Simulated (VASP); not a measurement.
## CsGeBr3 (database structure): one PBE single-point calculation in two programs

```yaml
crystal:
  lattice:
    - [5.55693, 0.00000, 0.00000]
    - [0.00000, 5.55693, 0.00000]
    - [0.00000, 0.00000, 5.55693]
  atoms:
    - { symbol: Cs, position: [0.00000, 0.00000, 0.00000] }
    - { symbol: Ge, position: [0.50000, 0.50000, 0.50000] }
    - { symbol: Br, position: [0.50000, 0.50000, 0.00000] }
    - { symbol: Br, position: [0.50000, 0.00000, 0.50000] }
    - { symbol: Br, position: [0.00000, 0.50000, 0.50000] }
```

Each program uses its own PAW datasets. VASP's cell holds 44 valence electrons and the unnamed code's 44. The unnamed code's stress includes a Pulay correction; VASP's doesn't.

Cutoffs: 520 eV in VASP, 420 eV in the unnamed code. k meshes: 6×6×6 and 6×6×6.

```
                              VASP  unnamed
gap between bands v and c  0.63 eV  0.63 eV
         least direct gap  0.63 eV  0.63 eV
                 pressure  0.7 GPa  0.7 GPa
```

Band v is the last that the valence electrons fill when counted band by band, and c is the next. Levels in eV from the top of v, the unnamed code:

```
point    v−1      v     c   c+1
    Γ  -2.24  -2.24  3.17  3.87
    X  -2.44  -1.72  1.56  4.74
    M  -1.86  -0.85  1.15  1.15
    R  -1.84   0.00  0.63  0.63
```

VASP:

| point | v−1 | v | c | c+1 |
| --- | --- | --- | --- | --- |
| Γ | -2.24 | -2.24 | 3.16 | 3.87 |
| X | -2.44 | -1.72 | 1.56 | 4.73 |
| M | -1.86 | -0.85 | 1.15 | 1.15 |
| R | -1.84 | 0.00 | 0.63 | 0.63 |

Time and hardware: the PBE single point behind this (5 atoms in its input) needed 1.8 min of wall time on one MPI rank of Intel Xeon Platinum 8488C. Launch command: `mpirun -np 1 vasp_std`. The host was shared, so the time is rough.
